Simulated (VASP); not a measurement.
# NbRu (P4/mmm) in VASP: a series of runs

The runs below take NbRu through single point, with r2SCAN.

All numbers are computed with VASP 6.6.1; they aren't measurements. Logs are shortened: lines on timing, memory, paths and dates and some standing lists are left out, and cuts for length are marked.

### 1 The cell of the first run

Symmetry: P4/mmm, No. 123, tetragonal system. Conventional cell: a = 3.343 Å, b = 3.343 Å, c = 3.104 Å, α = 90.00°, β = 90.00°, γ = 90.00°. Nb (site symmetry 4/mmm) has 8 Ru at 2.83 Å and 6 Nb at 3.10 to 3.34 Å within 3.7 Å. Within 3.7 Å of Ru (site symmetry 4/mmm) lie 8 Nb at 2.83 Å and 6 Ru at 3.10 to 3.34 Å.

### 2 Single point, r2SCAN (strain +0.050 along x and y, -0.025 along z)

The input, POSCAR:

```
NbRu
1.0
    3.3432000000      0.0000000000      0.0000000000
    0.0000000000      3.3432000000      0.0000000000
    0.0000000000      0.0000000000      3.1044000000
Nb Ru
1 1
Direct
    0.0000000000      0.0000000000      0.0000000000
    0.5000000000      0.5000000000      0.5000000000
```

The input, INCAR.step1:

```
PREC = Accurate
ENCUT = 520
ISMEAR = 0
SIGMA = 0.15
LREAL = F
LASPH = T
NELM = 80
NBANDS = 20
GGA = PE
ALGO = Normal
EDIFF = 1E-4
LWAVE = T
LCHARG = F
```

The input, INCAR.step2:

```
PREC = Accurate
ENCUT = 520
EDIFF = 1E-6
ISMEAR = 0
SIGMA = 0.15
LREAL = F
LASPH = T
NELM = 80
ALGO = Normal
ISIF = 2
LWAVE = F
LCHARG = T
METAGGA = R2SCAN
LMIXTAU = T
LELF = T
LVHAR = T
NBANDS = 20
ISTART = 1
```

The input, KPOINTS:

```
regular mesh
0
Gamma
  16 16 16
```

Potentials or basis: VASP PAW PBE potentials, release 64 (Nb_sv, Ru_pv).

Started as:

```console
$ cat potpaw_PBE.64/Nb_sv/POTCAR potpaw_PBE.64/Ru_pv/POTCAR > POTCAR
$ cp INCAR.step1 INCAR
$ mpirun -np 1 vasp_std > vasp.out
$ cp INCAR.step2 INCAR
$ mpirun -np 1 vasp_std > vasp.out
```

OUTCAR:

```text
PREC = Accurate
   ENCUT = 520
   EDIFF = 1E-6
   ISMEAR = 0
   LREAL = F
   LASPH = T
   NELM = 80
   ISIF = 2
   METAGGA = R2SCAN
   ISTART = 1

 ion  position               nearest neighbor table
   1  0.000  0.000  0.000-   2 2.83   2 2.83   2 2.83   2 2.83   2 2.83   2 2.83   2 2.83   2 2.83

   2  0.500  0.500  0.500-   1 2.83   1 2.83   1 2.83   1 2.83   1 2.83   1 2.83   1 2.83   1 2.83

  LATTYP: Found a simple tetragonal cell.
 ALAT       =     3.3432000000
 C/A-ratio  =     0.9285714286

  Lattice vectors:

 A1 = (   3.3432000000,   0.0000000000,   0.0000000000)
 A2 = (   0.0000000000,   3.3432000000,   0.0000000000)
 A3 = (   0.0000000000,   0.0000000000,   3.1044000000)

Analysis of symmetry for initial positions (statically):
=====================================================================
 Subroutine PRICEL returns:
 Original cell was already a primitive cell.

 Routine SETGRP: Setting up the symmetry group for a
 simple tetragonal supercell.

 Subroutine GETGRP returns: Found 16 space group operations
 (whereof 16 operations were pure point group operations)
 out of a pool of 16 trial point group operations.

The static configuration has the point symmetry D_4h.

Analysis of symmetry for dynamics (positions and initial velocities):
=====================================================================
 Subroutine PRICEL returns:
 Original cell was already a primitive cell.

 Routine SETGRP: Setting up the symmetry group for a
 simple tetragonal supercell.

 Subroutine GETGRP returns: Found 16 space group operations
 (whereof 16 operations were pure point group operations)
 out of a pool of 16 trial point group operations.

The dynamic configuration has the point symmetry D_4h.

 Subroutine INISYM returns: Found 16 space group operations
 (whereof 16 operations are pure point group operations),
 and found     1 'primitive' translations

----------------------------------------------------------------------------------------

                                     Primitive cell

  volume of cell :      34.6978

  direct lattice vectors                    reciprocal lattice vectors
     3.343200000  0.000000000  0.000000000     0.299114621  0.000000000  0.000000000
[... 74 lines left out ...]
   NGX,Y,Z   is equivalent  to a cutoff of  13.92, 13.92, 12.85 a.u.
   NGXF,Y,Z  is equivalent  to a cutoff of  27.85, 27.85, 25.70 a.u.
 SYSTEM =  unknown system
   PREC   = accura    normal or accurate (medium, high low for compatibility)
   ISTART =      1    job   : 0-new  1-cont  2-samecut
   ICHARG =      0    charge: 1-file 2-atom 10-const
   ISPIN  =      1    spin polarized calculation?
   LNONCOLLINEAR =      F non collinear calculations
   LSORBIT =      F    spin-orbit coupling
   LASPH  =      T    aspherical Exc in radial PAW
   ENCUT  =  520.0 eV  38.22 Ry    6.18 a.u.   6.22  6.22  5.77*2*pi/ulx,y,z
   NELM   =     80;   NELMIN=  2; NELMDL=  0     # of ELM steps
   EDIFF  = 0.1E-05   stopping-criterion for ELM
   LREAL  =      F    real-space projection
   EDIFFG = 0.1E-04   stopping-criterion for IOM
   NSW    =      0    number of steps for IOM
   IBRION =     -1    ionic relax: 0-MD 1-quasi-New 2-CG
   NFREE  =      0    steps in history (QN), initial steepest desc. (CG)
   ISIF   =      2    stress and relaxation
   ISYM   =      2    0-nonsym 1-usesym 2-fastsym
   POTIM  = 0.5000    time-step for ionic-motion
   TEBEG  =    0.0;   TEEND  =   0.0 temperature during run
   PSTRESS=    0.0 pullay stress
   NELECT =      27.0000    total number of electrons
   NUPDOWN=      -1.0000    fix difference up-down
   EMIN   =  10.00;   EMAX   =-10.00  energy-range for DOS
   EFERMI =   0.00;   METHOD = LEGACY
   ISMEAR =     0;   SIGMA  =   0.15  broadening in eV -4-tet -1-fermi 0-gaus
   EFERMI_NEDOS =   21; number of points for ismear=-14 and -15
   IALGO  =     38    algorithm
   IMIX   =      4    mixing-type and parameters
     AMIX     =   0.40;   BMIX     =  1.00
     AMIX_MAG =   1.60;   BMIX_MAG =  1.00
  volume/ion in A,a.u.               =      17.35       117.08
  Fermi-wavevector in a.u.,A,eV,Ry     =   1.505781  2.845514 30.849549  2.267378
  Thomas-Fermi vector in A             =   2.616585
   LORBIT       =      0    0 simple, 1 ext, 2 COOP (PROOUT), +10 PAW based schemes
   METAGGA = R2SCAN    functional components
   LHFCALC =     F    Hartree Fock is set to
   AEXX    =    0.0000 exact exchange contribution
   IVDW    =     0    specifies the selected vdW correction
   LEPSILON=     F    determine dielectric tensor
   LRPA    =     F    only Hartree local field effects (RPA)
 non-spin polarized calculation
 Gauss-broadening in eV      SIGMA  =   0.15
  energy-cutoff  :      520.00
  volume of cell :       34.70
 maximum number of plane-waves:       955
 NGX is ok and might be reduce to    28
   NGX = 13   NGY = 13   NGZ = 11

 number of electron      27.0000003 magnetization

 Free energy of the ion-electron system (eV)
  ---------------------------------------------------
  ext. energy  EPLUGINS =         0.00000000
  ---------------------------------------------------
  free energy    TOTEN  =       -50.51697766 eV

  energy without entropy =      -50.48239826  energy(sigma->0) =      -50.49968796

 E-fermi :  11.1001     XC(G=0): -13.8164

 val. band max:       11.0965712947   @ k =   0.5000   0.1250   0.3750
 cond. band min:      11.1033681637   @ k =   0.4375   0.3750   0.1875
 fundamental gap:      0.0067968690
 Fermi energy:        11.1001339064

 k-point     1 :       0.0000    0.0000    0.0000
  band No.  band energies     occupation
      1     -46.4527      2.00000
      2     -33.1784      2.00000
      3     -33.1784      2.00000
      4     -33.0874      2.00000
      5     -21.6272      2.00000
      6     -21.6272      2.00000
[... 541 lines left out ...]
     19      14.6786      0.00000
     20      19.7415      0.00000

 [... further k-points ...]
[... 5 lines left out ...]
  --------------------------------------------------------------------------------------
  -------------------------------------------------------------------------------------
  Total       -4.2131472     -4.2131472     -3.9150559      0.0000000      0.0000000     -0.0000000
  in kB     -194.5426490   -194.5426490   -180.7782402      0.0000000      0.0000000     -0.0000000
  external PRESSURE =    -189.9545127 kB  Pullay stress =       0.0000000 kB

 VOLUME and BASIS-vectors are now :
 -----------------------------------------------------------------------------
  energy-cutoff  :      520.00
  volume of cell :       34.70
      direct lattice vectors                 reciprocal lattice vectors
     3.343200000  0.000000000  0.000000000     0.299114621  0.000000000  0.000000000
     0.000000000  3.343200000  0.000000000     0.000000000  0.299114621  0.000000000
     0.000000000  0.000000000  3.104400000     0.000000000  0.000000000  0.322123438

 POSITION                                       TOTAL-FORCE (eV/Angst)
 -----------------------------------------------------------------------------------
      0.00000      0.00000      0.00000         0.000000      0.000000      0.000000
      1.67160      1.67160      1.55220         0.000000      0.000000      0.000000
 -----------------------------------------------------------------------------------
    total drift:                                0.000000      0.000000      0.000000

  FREE ENERGIE OF THE ION-ELECTRON SYSTEM (eV)
  ---------------------------------------------------
  free  energy   TOTEN  =       -50.5169776629 eV

  energy  without entropy=      -50.4823982633  energy(sigma->0) =      -50.49968796
```

OUTCAR.step1:

```text
PREC = Accurate
   ENCUT = 520
   ISMEAR = 0
   LREAL = F
   LASPH = T
[... 775 lines left out ...]
 -----------------------------------------------------------------------------------
      0.00000      0.00000      0.00000         0.000000      0.000000      0.000000
      1.67160      1.67160      1.55220         0.000000      0.000000      0.000000
 -----------------------------------------------------------------------------------
    total drift:                                0.000000      0.000000      0.000000

  FREE ENERGIE OF THE ION-ELECTRON SYSTEM (eV)
  ---------------------------------------------------
  free  energy   TOTEN  =       -19.6695893348 eV

  energy  without entropy=      -19.6340007188  energy(sigma->0) =      -19.65179503
```

Wall time 11 min (1 thread of AMD EPYC 7R13 (Zen 3), shared host); peak memory 0.35 GiB.

Results:

```yaml
Free_energy: -50.5170 eV
Pressure: -19.0 GPa
```

Caveat: the cell differs from its parent crystal (strain +0.050 along x and y, -0.025 along z); the PAW data sets were made with another functional, which shifts forces and pressure a little.

### 3 Single point, r2SCAN (strain +0.050 along x and y, +0.025 along z)

POSCAR, as its differences from that of step 2:

```diff
@@ -4,3 +4,3 @@
     0.0000000000      3.3432000000      0.0000000000
-    0.0000000000      0.0000000000      3.1044000000
+    0.0000000000      0.0000000000      3.2636000000
 Nb Ru
```

The input, INCAR.step1:

```
SYSTEM = NbRu
PREC     = Accurate       ! precision mode
ENCUT    = 520            ! plane-wave cutoff, eV
ISMEAR   = 0              ! smearing method
SIGMA    = 0.15           ! smearing width, eV
LREAL    = .FALSE.        ! projectors in reciprocal space
LASPH    = .TRUE.         ! aspherical terms in the spheres
NELM     = 60             ! most SCF steps
NBANDS   = 20             ! bands
GGA      = PE             ! functional
ALGO     = Normal         ! electronic algorithm
EDIFF    = 1E-4           ! SCF threshold, eV
LWAVE    = .TRUE.         ! write WAVECAR
LCHARG   = .FALSE.        ! write CHGCAR
```

The input, INCAR.step2:

```
SYSTEM = NbRu
PREC     = Accurate       ! precision mode
ENCUT    = 520            ! plane-wave cutoff, eV
EDIFF    = 1E-6           ! SCF threshold, eV
ISMEAR   = 0              ! smearing method
SIGMA    = 0.15           ! smearing width, eV
LREAL    = .FALSE.        ! projectors in reciprocal space
LASPH    = .TRUE.         ! aspherical terms in the spheres
NELM     = 60             ! most SCF steps
ALGO     = Normal         ! electronic algorithm
ISIF     = 2              ! what is computed and relaxed
LWAVE    = .FALSE.        ! write WAVECAR
LCHARG   = .TRUE.         ! write CHGCAR
METAGGA  = R2SCAN         ! meta-GGA
LMIXTAU  = .TRUE.       
LELF     = .TRUE.         ! ELF
LVHAR    = .TRUE.       
NBANDS   = 20             ! bands
ISTART   = 1
```

The input, KPOINTS:

```
regular mesh
0
G
  16 16 16
  0 0 0
```

Potentials or basis: VASP PAW PBE potentials, release 64 (Nb_sv, Ru_pv).

Started as:

```console
$ cat potpaw_PBE.64/Nb_sv/POTCAR potpaw_PBE.64/Ru_pv/POTCAR > POTCAR
$ cp INCAR.step1 INCAR
$ mpirun -np 1 vasp_std > vasp.out
$ cp INCAR.step2 INCAR
$ mpirun -np 1 vasp_std > vasp.out
```

Run time: 5.6 min. Hardware: 1 thread of Intel Xeon 6975P-C (Granite Rapids), shared host; peak memory 0.4 GiB.

Results (log left out):

```yaml
Free_energy: -50.2559 eV
Pressure: -26.2 GPa
```

Stress tensor (GPa, compression positive):
```
-25.39   0.00   0.00
  0.00 -25.39   0.00
  0.00   0.00 -27.71
```

Levels at points of the mesh, in eV from the Fermi level:
| k point | band 11 | band 12 | band 13 | band 14 | band 15 | band 16 |
| --- | --- | --- | --- | --- | --- | --- |
| (0.00, 0.00, 0.00) | -2.20 | -2.02 | -2.02 | 0.65 | 0.94 | 2.89 |
| (0.50, 0.00, 0.00) | -2.10 | -1.98 | -1.96 | -1.21 | -0.24 | 0.00 |
| (0.50, 0.50, 0.00) | -3.36 | -0.27 | -0.09 | 0.57 | 0.57 | 0.96 |
| (0.00, 0.00, 0.50) | -2.15 | -2.15 | -1.82 | -1.29 | -0.28 | -0.28 |
| (0.50, 0.00, 0.50) | -3.58 | -0.21 | 0.21 | 0.72 | 0.75 | 1.27 |
| (0.50, 0.50, 0.50) | -2.65 | -2.65 | -2.55 | -0.19 | -0.08 | 2.89 |

Caveat: the cell differs from its parent crystal (strain +0.050 along x and y, +0.025 along z); the PAW data sets were made with another functional, which shifts forces and pressure a little.

(Part 1 of 2 ends here.)
